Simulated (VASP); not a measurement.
Set up this calculation in VASP 6.6.1, as the native input.

```yaml
Task: work function
Functional: PBE
Potentials_or_basis: VASP PAW PBE potentials, release 64 (Cd, P, Ba_sv)
Cutoff: 520 eV
k_mesh: 7 × 7 × 1
Occupations: gaussian, width 0.05 eV
Spin: no spin polarisation
Dipole_correction: yes
Further_INCAR_settings: ALGO = Normal; EDIFF = 1e-07
```

The structure of BaCd2P2 lies in POSCAR:

```
BaCd2P2
1.0
    4.4372007001      0.0000000000      0.0000000000
   -2.2186003500      3.8427285280      0.0000000000
    0.0000000000      0.0000000000     28.2450927956
Cd P Ba
4 4 2
Direct
    0.3333333300      0.6666666600      0.2655328504
    0.6666666700      0.3333333400      0.4648680074
    0.3333333300      0.6666666600      0.5351319926
    0.6666666700      0.3333333400      0.7344671496
    0.6666666700      0.3333333400      0.2928323221
    0.3333333300      0.6666666600      0.4375685357
    0.6666666700      0.3333333400      0.5624314643
    0.3333333300      0.6666666600      0.7071676779
    0.0000000000      0.0000000000      0.3652004289
    0.0000000000      0.0000000000      0.6347995711
```

The cell isn't the ideal one: the (0 0 1) slab of BaCd2P2, cut from the database cell, not relaxed.

One way to write it, as run:

INCAR

```
  ALGO = Normal
  DIPOL = 0.5 0.5 0.500
  EDIFF = 1E-7
  ENCUT = 520
  GGA = PE
  IDIPOL = 3
  ISIF = 2
  ISMEAR = 0
  LASPH = True
  LCHARG = True
  LDIPOL = True
  LELF = True
  LREAL = False
  LVACPOTAV = True
  LVHAR = True
  LWAVE = False
  NELM = 80
  PREC = Accurate
  SIGMA = 0.05
```

KPOINTS

```
k-points
0
Gamma
  7 7 1
```

Potentials or basis: VASP PAW PBE potentials, release 64 (Cd, P, Ba_sv).

The run is started by

```bash
$ cat potpaw_PBE.64/Cd/POTCAR potpaw_PBE.64/P/POTCAR potpaw_PBE.64/Ba_sv/POTCAR > POTCAR
$ mpirun -np 1 vasp_std > vasp.out
```

It gave:

```yaml
Largest_force: 0.604 eV/Å
Band_gap_on_the_k_mesh: 0.63 eV, direct
Ionisation_potential_of_the_upper_face: 3.87 eV
```

Caveat: spin-orbit coupling is left out, which moves the levels of the heavy elements.

Wall time 5.1 min on 1 thread of Intel(R) Xeon(R) 6975P-C (Granite Rapids), with other jobs on the host, peak memory 0.69 GiB.
